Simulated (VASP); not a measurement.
# BeIn15P16H (a cell with a defect) in VASP: further runs, part 3 of 3

VASP 6.6.1.

### Step 5. Single point, HSE06

POSCAR

```
BeIn15P16H
1.0
   -5.9600683700      5.9600683700     -5.9600683700
    5.9600683700      5.9600683700      5.9600683700
    5.9600683700     -5.9600683700     -5.9600683700
In Be P H
15 1 16 1
Direct
    0.0093522260      0.0106448870      0.0038183690
    0.0093632290      0.2534418500      0.7610626700
   -0.0011350210      0.4998929540      0.5109333050
   -0.0011069740      0.7605278720      0.2502956620
    0.2475453560     -0.0043380550      0.7460586140
    0.2558186670      0.2571212710      0.4967747450
    0.2558225980      0.7463766750      0.0075124110
    0.4986242320     -0.0108250300      0.4930919340
    0.4971130940      0.2519896330      0.2503001660
    0.4971266740      0.4999004870      0.0024085380
    0.4986204270      0.7426910690      0.7395673540
    0.7517960280      0.0041109600      0.2503031830
    0.7382120270      0.2392546860     -0.0103387360
    0.7517881790      0.4999060310      0.7545307630
    0.7450182200      0.7477910980      0.4981962940
    0.3162149290      0.4999147980      0.2503145570
   -0.0017991400     -0.0041591790      0.7462333260
    0.0053844540      0.2513217310      0.5052054010
   -0.0351237950      0.4998844060      0.2502965070
    0.0053915660      0.7548012280      0.0017178080
    0.2539721010      0.0033796260      0.4988768770
    0.2552261680      0.2757357690      0.2502969750
    0.2552466020      0.4999166510      0.0261536820
    0.2539656700      0.7484714380      0.7537663220
    0.5022673540      0.0039483540      0.2502978190
    0.4942698610      0.2461412980     -0.0034546960
    0.5022617170      0.4998997360      0.7543577180
    0.4794049790      0.7240802400      0.4744775060
    0.7504981940     -0.0035676590     -0.0045868960
    0.7505026160      0.2450114780      0.7468420880
    0.7480361210      0.4998961400      0.5040409660
    0.7480593880      0.7536303200      0.2503027780
    0.1101733800      0.4998162020      0.2503029100
```

INCAR.step1

```
SYSTEM = BeIn15P16H
ALGO = Normal
EDIFF = 1E-5
ENCUT = 520
GGA = PE
ISIF = 2
ISMEAR = -1
LASPH = .TRUE.
LCHARG = .FALSE.
LREAL = Auto
LUSENCCL = .FALSE.
LWAVE = .TRUE.
NBANDS = 161
NELM = 80
PREC = Accurate
SIGMA = 0.01
```

INCAR.step2

```
SYSTEM = BeIn15P16H
ALGO = Normal
EDIFF = 1E-6
ENCUT = 520
GGA = PE
HFSCREEN = 0.2079
ISIF = 2
ISMEAR = -1
ISTART = 1
LASPH = .TRUE.
LCHARG = .FALSE.
LHFCALC = .TRUE.
LREAL = Auto
LUSENCCL = .FALSE.
LWAVE = .FALSE.
NBANDS = 161
NELM = 80
PREC = Accurate
PRECFOCK = Fast
SIGMA = 0.01
```

KPOINTS

```
k-points
0
G
  1 1 1
  0 0 0
```

Potentials or basis: VASP PAW PBE potentials, release 64 (In_d, Be, P, H).

The run is started by

```
$ cat potpaw_PBE.64/In_d/POTCAR potpaw_PBE.64/Be/POTCAR potpaw_PBE.64/P/POTCAR potpaw_PBE.64/H/POTCAR > POTCAR
$ cp INCAR.step1 INCAR
$ mpirun -np 1 vasp_gam > vasp.out
$ cp INCAR.step2 INCAR
$ mpirun -np 1 vasp_gam > vasp.out
```

OUTCAR:

```text
SYSTEM = BeIn15P16H
   EDIFF = 1E-6
   ENCUT = 520
   GGA = PE
   HFSCREEN = 0.2079
   ISIF = 2
   ISMEAR = -1
   ISTART = 1
   LASPH = .TRUE.
   LHFCALC = .TRUE.
   LREAL = Auto
   NELM = 80
   PREC = Accurate
   PRECFOCK = Fast

 ion  position               nearest neighbor table
   1  0.009  0.011  0.004-  17 2.57  29 2.60  22 2.61  20 2.62
   2  0.009  0.253  0.761-  17 2.57  30 2.60  23 2.61  18 2.62
   3  0.999  0.500  0.511-  31 2.57  18 2.57  24 2.57  19 2.59
   4  0.999  0.761  0.250-  32 2.57  20 2.57  21 2.57  19 2.59
   5  0.248  0.996  0.746-  26 2.57  17 2.58  21 2.60  24 2.60
   6  0.256  0.257  0.497-  27 2.57  18 2.60  22 2.61  21 2.62
   7  0.256  0.746  0.008-  25 2.57  20 2.60  23 2.61  24 2.62
   8  0.499  0.989  0.493-  25 2.57  21 2.60  28 2.61  30 2.62
   9  0.497  0.252  0.250-  25 2.58  22 2.59  31 2.59  26 2.59
  10  0.497  0.500  0.002-  27 2.58  23 2.59  32 2.59  26 2.59
  11  0.499  0.743  0.740-  27 2.57  24 2.60  28 2.61  29 2.62
  12  0.752  0.004  0.250-  32 2.57  25 2.58  29 2.60  18 2.60
  13  0.738  0.239  0.990-  26 2.57  29 2.57  30 2.57  19 2.59
  14  0.752  0.500  0.755-  31 2.57  27 2.58  20 2.60  30 2.60
[... 258 lines left out ...]
      1     -11.9569      2.00000
      2     -11.9369      2.00000
      3     -11.9368      2.00000
      4     -11.9066      2.00000
      5     -11.9023      2.00000
      6     -11.9023      2.00000
[... 143 lines left out ...]
    150       7.7449      0.00000
    151       7.7581      0.00000
 [bands above 151 left out]

------------------------ aborting loop because EDIFF is reached ----------------------------------------

  FORCE on cell =-STRESS in cart. coord.  units (eV):
  Direction    XX          YY          ZZ          XY          YZ          ZX
  --------------------------------------------------------------------------------------
  -------------------------------------------------------------------------------------
  Total      -14.9673252    -14.9565610    -14.9636171     -1.5663505     -1.4344893      1.5685638
  in kB      -28.3165971    -28.2962324    -28.3095818     -2.9633695     -2.7139020      2.9675568
  external PRESSURE =     -28.3074704 kB  Pullay stress =       0.0000000 kB

 VOLUME and BASIS-vectors are now :
 -----------------------------------------------------------------------------
  energy-cutoff  :      520.00
  volume of cell :      846.86
      direct lattice vectors                 reciprocal lattice vectors
    -5.960068370  5.960068370 -5.960068370     0.000000000  0.083891655 -0.083891655
     5.960068370  5.960068370  5.960068370     0.083891655  0.083891655  0.000000000
     5.960068370 -5.960068370 -5.960068370     0.083891655  0.000000000 -0.083891655

 POSITION                                       TOTAL-FORCE (eV/Angst)
 -----------------------------------------------------------------------------------
      0.03046      0.09643     -0.01505         0.001314      0.018035     -0.006033
      5.99071     -2.96965     -3.08126        -0.005447      0.007530     -0.016766
      0.07129      5.88750     -6.01910         0.003953     -0.001923     -0.020791
      0.07111      8.99449     -2.91245         0.008975      0.030420      0.007024
      8.90539      2.96304      0.01227         0.000292      0.001041      0.005602
      2.96858      0.09635     -2.95305        -0.005780      0.019767     -0.003360
[... 25 lines left out ...]
      1.52502      7.45835     -1.45862         0.000455     -0.001056      0.000044
      3.81412      2.14376      0.83048         0.889986     -0.889044      0.889738
 -----------------------------------------------------------------------------------
    total drift:                               -0.102301      0.106329     -0.085102

  FREE ENERGIE OF THE ION-ELECTRON SYSTEM (eV)
  ---------------------------------------------------
  free  energy   TOTEN  =      -161.9147747435 eV

  energy  without entropy=     -161.9147747435  energy(sigma->0) =     -161.91477474
```

OUTCAR.step1:

```text
SYSTEM = BeIn15P16H
   EDIFF = 1E-5
   ENCUT = 520
   GGA = PE
   ISIF = 2
[... 449 lines left out ...]
      8.90539      2.96304      0.01227        -0.016775      0.001161      0.005358
      2.96858      0.09635     -2.95305        -0.026500      0.016892      0.006943
[... 25 lines left out ...]
      1.52502      7.45835     -1.45862         0.009638      0.002210      0.009218
      3.81412      2.14376      0.83048         0.712272     -0.711487      0.711969
 -----------------------------------------------------------------------------------
    total drift:                               -0.102576      0.106595     -0.085683

  FREE ENERGIE OF THE ION-ELECTRON SYSTEM (eV)
  ---------------------------------------------------
  free  energy   TOTEN  =      -135.8597528599 eV

  energy  without entropy=     -135.8597528598  energy(sigma->0) =     -135.85975286
```

Run time: 4.3 min. Hardware: 1 × NVIDIA H100 80GB with 1 thread of AMD EPYC 7R13 (Zen 3), shared host; peak memory 1.7 GiB.

Results:

| Item | Value |
| --- | --- |
| Free energy | -161.9148 eV |
| Pressure | -2.8 GPa |
| Largest force | 1.541 eV/Å |
| Band gap on the k mesh | 1.38 eV |

Forces on the atoms (eV/Å):
```
In   0.001  0.018 -0.006
In  -0.005  0.008 -0.017
In   0.004 -0.002 -0.021
In   0.009  0.030  0.007
In   0.000  0.001  0.006
In  -0.006  0.020 -0.003
In  -0.006  0.007 -0.015
In  -0.019  0.000 -0.003
In  -0.004 -0.010 -0.006
In  -0.002  0.004  0.007
In  -0.020 -0.002 -0.004
In  -0.002 -0.002  0.006
In  -0.027 -0.009  0.005
In   0.004 -0.001  0.004
In   0.013  0.002 -0.010
Be   0.024 -0.024  0.023
P    0.001 -0.002  0.001
P    0.003 -0.001  0.003
P   -0.856  0.854 -0.856
P    0.003 -0.003  0.000
P    0.000 -0.003  0.003
P   -0.011 -0.004 -0.012
P   -0.011  0.011  0.004
P    0.001 -0.003  0.003
P    0.002 -0.002  0.001
P    0.001  0.000 -0.001
P    0.003 -0.002 -0.001
P    0.003  0.011 -0.012
P    0.002 -0.002  0.003
P    0.004 -0.003  0.000
P    0.001 -0.001  0.001
P    0.000 -0.001  0.000
H    0.890 -0.889  0.890
```

Stress tensor (GPa, compression positive):
```
-2.83 -0.30  0.30
-0.30 -2.83 -0.27
 0.30 -0.27 -2.83
```

Levels at points of the mesh, in eV from the valence-band top:
```csv
k point,band 137,band 138,band 139,band 140,band 141,band 142
"(0.00, 0.00, 0.00)",-0.10,0.00,0.00,1.38,2.25,2.65
```

Caveat: the k points lie up to 0.75 Å⁻¹ apart; the PAW data sets were made with another functional, which shifts forces and pressure a little; spin-orbit coupling is left out, which moves the levels of the heavy elements.

### Step 6. The runs side by side

```csv
cell,gap on the mesh (eV),pressure (GPa),largest force (eV/Å)
"as given, atomic positions A",1.39,-1.5,18.93
"as given, atomic positions B",1.39,-2.0,10.77
"as given, atomic positions C",1.39,-2.5,2.31
"as given, atomic positions D",1.38,-2.8,1.54
```

Alike in all rows: task single point; level HSE06; potentials or basis VASP PAW PBE potentials, release 64 (In_d, Be, P, H); no spin polarisation; k mesh 1 × 1 × 1; cutoff (eV) 520; smearing fermi-dirac 0.01 eV.

Caveats: all runs use coarse meshes; the PAW data sets were made with another functional, which shifts forces and pressure a little; spin-orbit coupling is left out, which moves the levels of the heavy elements.

Absolute energies hang on the potentials; compare differences alone.
